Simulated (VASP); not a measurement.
# TePdSe (P3m1) in VASP: a series of runs

TePdSe is run at these levels: PBEsol; tasks: single point.

All numbers are computed with VASP 6.6.1; they aren't measurements. Logs are shortened: lines on timing, memory, paths and dates and some standing lists are left out, and cuts for length are marked.

## (1) The cell of the first run

It takes space group P3m1 (No. 156, trigonal). Conventional cell: a = 4.006 Å, b = 4.006 Å, c = 5.029 Å, α = 90.00°, β = 90.00°, γ = 120.00°. Te (site symmetry 3m) has 3 Pd at 2.70 Å and 6 Se at 3.31 to 3.53 Å within 3.6 Å. Within 3.5 Å of Pd (site symmetry 3m) lie 3 Se at 2.64 Å and 3 Te at 2.70 Å. Within 3.5 Å of Se (site symmetry 3m) lie 3 Pd at 2.64 Å and 3 Te at 3.31 Å.

## (2) Single point, PBEsol

File INCAR:

```
SYSTEM = TePdSe
PREC = Accurate
ENCUT = 500
EDIFF = 1E-6
ISMEAR = -1
SIGMA = 0.05
LREAL = .False.
LASPH = .True.
NELM = 120
ALGO = Normal
ISIF = 2
LWAVE = .False.
LCHARG = .True.
GGA = PS
LELF = .True.
LVHAR = .True.
NBANDS = 18
GGA_COMPAT = .False.
```

File KPOINTS:

```
regular mesh
0
Gamma
  8 8 5
  0 0 0
```

File POSCAR:

```
TePdSe
1.0
    4.0059912784      0.0000000000      0.0000000000
   -2.0029956392      3.4692902144      0.0000000000
    0.0000000000      0.0000000000      5.0288942500
Te Pd Se
1 1 1
Direct
    0.0000000000      0.0000000000      0.7305487900
    0.3333333333      0.6666666667      0.0089106300
    0.6666666667      0.3333333333      0.2605405800
```

Potentials or basis: VASP PAW PBE potentials, release 64 (Te, Pd, Se).

Launch:

```
cat potpaw_PBE.64/Te/POTCAR potpaw_PBE.64/Pd/POTCAR potpaw_PBE.64/Se/POTCAR > POTCAR
mpirun -np 1 vasp_std > vasp.out
```

OUTCAR:

```text
SYSTEM = TePdSe
   PREC = Accurate
   ENCUT = 500
   EDIFF = 1E-6
   ISMEAR = -1
   LREAL = .False.
   LASPH = .True.
   NELM = 120
   ISIF = 2
   GGA = PS

 ion  position               nearest neighbor table
   1  0.000  0.000  0.731-   2 2.70   2 2.70   2 2.70
   2  0.333  0.667  0.009-   3 2.64   3 2.64   3 2.64   1 2.70   1 2.70   1 2.70
   3  0.667  0.333  0.261-   2 2.64   2 2.64   2 2.64

  LATTYP: Found a hexagonal cell.
 ALAT       =     4.0059912784
 C/A-ratio  =     1.2553432847

  Lattice vectors:

 A1 = (   4.0059912784,   0.0000000000,   0.0000000000)
 A2 = (  -2.0029956392,   3.4692902144,   0.0000000000)
 A3 = (   0.0000000000,   0.0000000000,   5.0288942500)

Analysis of symmetry for initial positions (statically):
=====================================================================
 Subroutine PRICEL returns:
 Original cell was already a primitive cell.

 Routine SETGRP: Setting up the symmetry group for a
 hexagonal supercell.

 Subroutine GETGRP returns: Found  6 space group operations
 (whereof  6 operations were pure point group operations)
 out of a pool of 24 trial point group operations.

The static configuration has the point symmetry C_3v.

Analysis of symmetry for dynamics (positions and initial velocities):
=====================================================================
 Subroutine PRICEL returns:
 Original cell was already a primitive cell.

 Routine SETGRP: Setting up the symmetry group for a
 hexagonal supercell.

 Subroutine GETGRP returns: Found  6 space group operations
 (whereof  6 operations were pure point group operations)
 out of a pool of 24 trial point group operations.

The dynamic configuration has the point symmetry C_3v.

 Subroutine INISYM returns: Found  6 space group operations
 (whereof  6 operations are pure point group operations),
 and found     1 'primitive' translations

----------------------------------------------------------------------------------------

                                     Primitive cell

  volume of cell :      69.8913

  direct lattice vectors                    reciprocal lattice vectors
     4.005991278  0.000000000  0.000000000     0.249626105  0.144121699  0.000000000
    -2.002995639  3.469290214  0.000000000     0.000000000  0.288243398  0.000000000
     0.000000000  0.000000000  5.028894250     0.000000000  0.000000000  0.198850871

  length of vectors
     4.005991278  4.005991278  5.028894250     0.288243398  0.288243398  0.198850871

  position of ions in fractional coordinates (direct lattice)
     0.000000000  0.000000000  0.730548790
     0.333333333  0.666666667  0.008910630
     0.666666667  0.333333333  0.260540580

  ion indices of the primitive-cell ions
   primitive index   ion index
                 1           1
                 2           2
                 3           3

----------------------------------------------------------------------------------------

 KPOINTS: regular mesh

Automatic generation of k-mesh.
 Grid dimensions read from file:
 generate k-points for:    8    8    5

 Generating k-lattice:

  Cartesian coordinates                     Fractional coordinates (reciprocal lattice)
     0.031203263  0.018015212  0.000000000     0.125000000 -0.000000000  0.000000000
     0.000000000  0.036030425  0.000000000     0.000000000  0.125000000  0.000000000
     0.000000000  0.000000000  0.039770174     0.000000000  0.000000000  0.200000000

  Length of vectors
     0.036030425  0.036030425  0.039770174

  Shift w.r.t. Gamma in fractional coordinates (k-lattice)
     0.000000000  0.000000000  0.000000000

 Subroutine IBZKPT returns following result:
 ===========================================

 Found     40 irreducible k-points:

 Following reciprocal coordinates:
            Coordinates               Weight
  0.000000  0.000000  0.000000      1.000000
  0.125000 -0.000000  0.000000      6.000000
  0.250000 -0.000000  0.000000      6.000000
  0.375000  0.000000  0.000000      6.000000
  0.500000 -0.000000  0.000000      3.000000
  0.125000  0.125000  0.000000      6.000000
[... 16 lines left out ...]
 -0.125000  0.500000  0.200000     12.000000
  0.250000  0.250000  0.200000     12.000000
 [... further k-points ...]
   k-points           NKPTS =     40   k-points in BZ     NKDIM =     40   number of bands    NBANDS=     18
   number of dos      NEDOS =    301   number of ions     NIONS =      3
   total plane-waves  NPLWV =  36000
   dimension x,y,z NGX =    30 NGY =   30 NGZ =   40
   dimension x,y,z NGXF=    60 NGYF=   60 NGZF=   80
   ions per type =               1   1   1
   NGX,Y,Z   is equivalent  to a cutoff of  12.45, 12.45, 13.22 a.u.
   NGXF,Y,Z  is equivalent  to a cutoff of  24.90, 24.90, 26.45 a.u.
 SYSTEM =  TePdSe
   PREC   = accura    normal or accurate (medium, high low for compatibility)
   ISTART =      0    job   : 0-new  1-cont  2-samecut
   ICHARG =      2    charge: 1-file 2-atom 10-const
   ISPIN  =      1    spin polarized calculation?
   LNONCOLLINEAR =      F non collinear calculations
   LSORBIT =      F    spin-orbit coupling
   LASPH  =      T    aspherical Exc in radial PAW
   ENCUT  =  500.0 eV  36.75 Ry    6.06 a.u.   7.30  7.30  9.17*2*pi/ulx,y,z
   NELM   =    120;   NELMIN=  2; NELMDL= -5     # of ELM steps
   EDIFF  = 0.1E-05   stopping-criterion for ELM
   LREAL  =      F    real-space projection
   EDIFFG = 0.1E-04   stopping-criterion for IOM
   NSW    =      0    number of steps for IOM
   IBRION =     -1    ionic relax: 0-MD 1-quasi-New 2-CG
   NFREE  =      0    steps in history (QN), initial steepest desc. (CG)
   ISIF   =      2    stress and relaxation
   ISYM   =      2    0-nonsym 1-usesym 2-fastsym
   POTIM  = 0.5000    time-step for ionic-motion
   TEBEG  =    0.0;   TEEND  =   0.0 temperature during run
   PSTRESS=    0.0 pullay stress
   NELECT =      22.0000    total number of electrons
   NUPDOWN=      -1.0000    fix difference up-down
   EMIN   =  10.00;   EMAX   =-10.00  energy-range for DOS
   EFERMI =   0.00;   METHOD = LEGACY
   ISMEAR =    -1;   SIGMA  =   0.05  broadening in eV -4-tet -1-fermi 0-gaus
   EFERMI_NEDOS =   21; number of points for ismear=-14 and -15
   IALGO  =     38    algorithm
   IMIX   =      4    mixing-type and parameters
     AMIX     =   0.40;   BMIX     =  1.00
     AMIX_MAG =   1.60;   BMIX_MAG =  1.00
  volume/ion in A,a.u.               =      23.30       157.22
  Fermi-wavevector in a.u.,A,eV,Ry     =   1.113631  2.104458 16.873594  1.240174
  Thomas-Fermi vector in A             =   2.250218
   LORBIT       =      0    0 simple, 1 ext, 2 COOP (PROOUT), +10 PAW based schemes
   GGA     = PS    functional components
   LHFCALC =     F    Hartree Fock is set to
   AEXX    =    0.0000 exact exchange contribution
   IVDW    =     0    specifies the selected vdW correction
   LEPSILON=     F    determine dielectric tensor
   LRPA    =     F    only Hartree local field effects (RPA)
 non-spin polarized calculation
  energy-cutoff  :      500.00
  volume of cell :       69.89
 maximum number of plane-waves:      1813
 NGX is ok and might be reduce to    30
   NGX = 15   NGY = 15   NGZ = 19

 number of electron      22.0000004 magnetization

 Free energy of the ion-electron system (eV)
  ---------------------------------------------------
  ext. energy  EPLUGINS =         0.00000000
  ---------------------------------------------------
  free energy    TOTEN  =       -14.30865526 eV

  energy without entropy =      -14.29541167  energy(sigma->0) =      -14.30203347

 E-fermi :   6.3932     XC(G=0): -10.4980

 val. band max:        6.3700486083   @ k =   0.2500   0.2500   0.0000
 cond. band min:       6.3978673264   @ k =  -0.1250   0.3750   0.2000
 fundamental gap:      0.0278187181
 Fermi energy:         6.3932109645

 k-point     1 :       0.0000    0.0000    0.0000
  band No.  band energies     occupation
      1      -7.5996      2.00000
      2      -4.5362      2.00000
      3       0.6337      2.00000
      4       1.5204      2.00000
      5       1.5204      2.00000
      6       3.2866      2.00000
[... 10 lines left out ...]
     17      13.3340      0.00000
     18      16.3214      0.00000

 k-point     2 :       0.1250   -0.0000    0.0000
  band No.  band energies     occupation
      1      -7.4786      2.00000
      2      -4.5838      2.00000
      3       0.8109      2.00000
      4       1.5973      2.00000
      5       1.6302      2.00000
      6       3.1529      2.00000
[... 10 lines left out ...]
     17      13.6901      0.00000
     18      15.2771      0.00000

 k-point     3 :       0.2500   -0.0000    0.0000
  band No.  band energies     occupation
      1      -7.1536      2.00000
      2      -4.7076      2.00000
      3       1.2968      2.00000
      4       1.8011      2.00000
      5       1.8784      2.00000
      6       2.5487      2.00000
[... 10 lines left out ...]
     17      13.9884      0.00000
     18      14.1791      0.00000

 k-point     4 :       0.3750    0.0000    0.0000
  band No.  band energies     occupation
      1      -6.7598      2.00000
      2      -4.8579      2.00000
      3       1.2606      2.00000
      4       1.9601      2.00000
      5       2.0280      2.00000
      6       2.7096      2.00000
[... 375 lines left out ...]
      4       1.7231      2.00000
      5       2.3634      2.00000
      6       2.5257      2.00000
[... 10 lines left out ...]
     17      15.1383      0.00000
     18      15.7642      0.00000

 k-point    23 :      -0.1250    0.5000    0.2000
  band No.  band energies     occupation
      1      -6.5565      2.00000
      2      -4.8637      2.00000
      3       0.7684      2.00000
      4       1.5275      2.00000
      5       2.0311      2.00000
      6       3.0378      2.00000
[... 10 lines left out ...]
     17      15.0656      0.00000
     18      15.9680      0.00000

 k-point    24 :       0.2500    0.2500    0.2000
  band No.  band energies     occupation
      1      -6.5610      2.00000
      2      -4.8653      2.00000
      3       1.2377      2.00000
      4       1.4030      2.00000
      5       1.9135      2.00000
      6       2.6480      2.00000
[... 10 lines left out ...]
     17      14.2114      0.00000
     18      15.0458      0.00000

 [... further k-points ...]
[... 5 lines left out ...]
  --------------------------------------------------------------------------------------
  -------------------------------------------------------------------------------------
  Total       -2.9883097     -2.9883097     -2.4153193      0.0000000      0.0000000      0.0000000
  in kB      -68.5035456    -68.5035456    -55.3684035      0.0000000      0.0000000      0.0000000
  external PRESSURE =     -64.1251649 kB  Pullay stress =       0.0000000 kB

 VOLUME and BASIS-vectors are now :
 -----------------------------------------------------------------------------
  energy-cutoff  :      500.00
  volume of cell :       69.89
      direct lattice vectors                 reciprocal lattice vectors
     4.005991278  0.000000000  0.000000000     0.249626105  0.144121699  0.000000000
    -2.002995639  3.469290214  0.000000000     0.000000000  0.288243398  0.000000000
     0.000000000  0.000000000  5.028894250     0.000000000  0.000000000  0.198850871

 POSITION                                       TOTAL-FORCE (eV/Angst)
 -----------------------------------------------------------------------------------
      0.00000      0.00000      3.67385         0.000000      0.000000      0.313411
     -0.00000      2.31286      0.04481        -0.000000     -0.000000      0.014381
      2.00300      1.15643      1.31023        -0.000000      0.000000     -0.327792
 -----------------------------------------------------------------------------------
    total drift:                                0.000000      0.000000      0.000129

  FREE ENERGIE OF THE ION-ELECTRON SYSTEM (eV)
  ---------------------------------------------------
  free  energy   TOTEN  =       -14.3086552640 eV

  energy  without entropy=      -14.2954116729  energy(sigma->0) =      -14.30203347
```

Run time: 92 s. Hardware: 1 thread of Intel Xeon 8259CL, shared host; peak memory 0.22 GiB.

Results:

```
Free energy            : -14.3087 eV
Pressure               : -6.4 GPa
Largest force          : 0.328 eV/Å
Band gap on the k mesh : zero (band 11 reaches 7.20 eV, above the bottom of band 12 at 5.97 eV)
```

Forces on the atoms (eV/Å):
```
Te   0.000  0.000  0.313
Pd   0.000  0.000  0.014
Se   0.000  0.000 -0.328
```

Levels at points of the mesh, in eV from the Fermi level:
```csv
k point,band 8,band 9,band 10,band 11,band 12,band 13,band 14,band 15
"(0.00, 0.00, 0.00)",-2.05,-0.37,-0.37,0.81,0.81,1.40,3.28,4.83
"(0.50, 0.00, 0.00)",-2.98,-2.84,-2.63,-2.24,0.19,2.12,4.45,6.19
```

Caveat: the PAW data sets were made with another functional, which shifts forces and pressure a little; spin-orbit coupling is left out, which moves the levels of the heavy elements.

## (3) Single point, PBEsol

This run uses another cell than the first one, of 24.22 Å³/atom, 1.040 times its volume.

File INCAR:

```
PREC     = Accurate       # precision mode
ENCUT    = 500            # plane-wave cutoff, eV
EDIFF    = 1E-6           # SCF threshold, eV
ISMEAR   = -1             # smearing method
SIGMA    = 0.05           # smearing width, eV
LREAL    = False          # projectors in reciprocal space
LASPH    = True           # aspherical terms in the spheres
NELM     = 120            # most SCF steps
ALGO     = Normal         # electronic algorithm
ISIF     = 2              # what is computed and relaxed
LWAVE    = False          # write WAVECAR
LCHARG   = True           # write CHGCAR
GGA      = PS             # functional
LELF     = True           # ELF
LVHAR    = True         
NBANDS   = 18             # bands
GGA_COMPAT= False
```

File KPOINTS:

```
regular mesh
0
Gamma
  8 8 5
```

File POSCAR:

```
TePdSe
1.0
    4.0845401270      0.0000000000      0.0000000000
   -2.0422700635      3.5373155127      0.0000000000
    0.0000000000      0.0000000000      5.0288942500
Te Pd Se
1 1 1
Direct
    0.0000000000      0.0000000000      0.7305487900
    0.3333333333      0.6666666667      0.0089106300
    0.6666666667      0.3333333333      0.2605405800
```

Potentials or basis: VASP PAW PBE potentials, release 64 (Te, Pd, Se).

Launch:

```
cat potpaw_PBE.64/Te/POTCAR potpaw_PBE.64/Pd/POTCAR potpaw_PBE.64/Se/POTCAR > POTCAR
mpirun -np 1 vasp_std > vasp.out
```

Wall time 96 s (1 thread of Intel Xeon 8259CL, shared host); peak memory 0.22 GiB.

The run converged. Its results:

| Quantity | Value |
| --- | --- |
| Free energy | -14.1620 eV |
| Pressure | -9.1 GPa |
| Largest force | 0.545 eV/Å |
| Band gap on the k mesh | zero (band 11 reaches 6.59 eV, above the bottom of band 12 at 5.48 eV) |

Forces in eV/Å, atoms in the order of the input:
```
Te   0.000  0.000  0.545
Pd   0.000  0.000 -0.049
Se   0.000  0.000 -0.496
```

Stress tensor (GPa, compression positive):
```
-10.00   0.00   0.00
  0.00 -10.00   0.00
  0.00   0.00  -7.28
```

Levels at points of the mesh, in eV from the Fermi level:
```csv
k point,band 8,band 9,band 10,band 11,band 12,band 13,band 14,band 15
"(0.00, 0.00, 0.00)",-1.88,-0.38,-0.38,0.71,0.71,1.33,3.31,4.53
"(0.50, 0.00, 0.00)",-2.77,-2.68,-2.44,-2.14,0.19,2.02,4.41,6.20
```

Caveat: the PAW data sets were made with another functional, which shifts forces and pressure a little; spin-orbit coupling is left out, which moves the levels of the heavy elements.
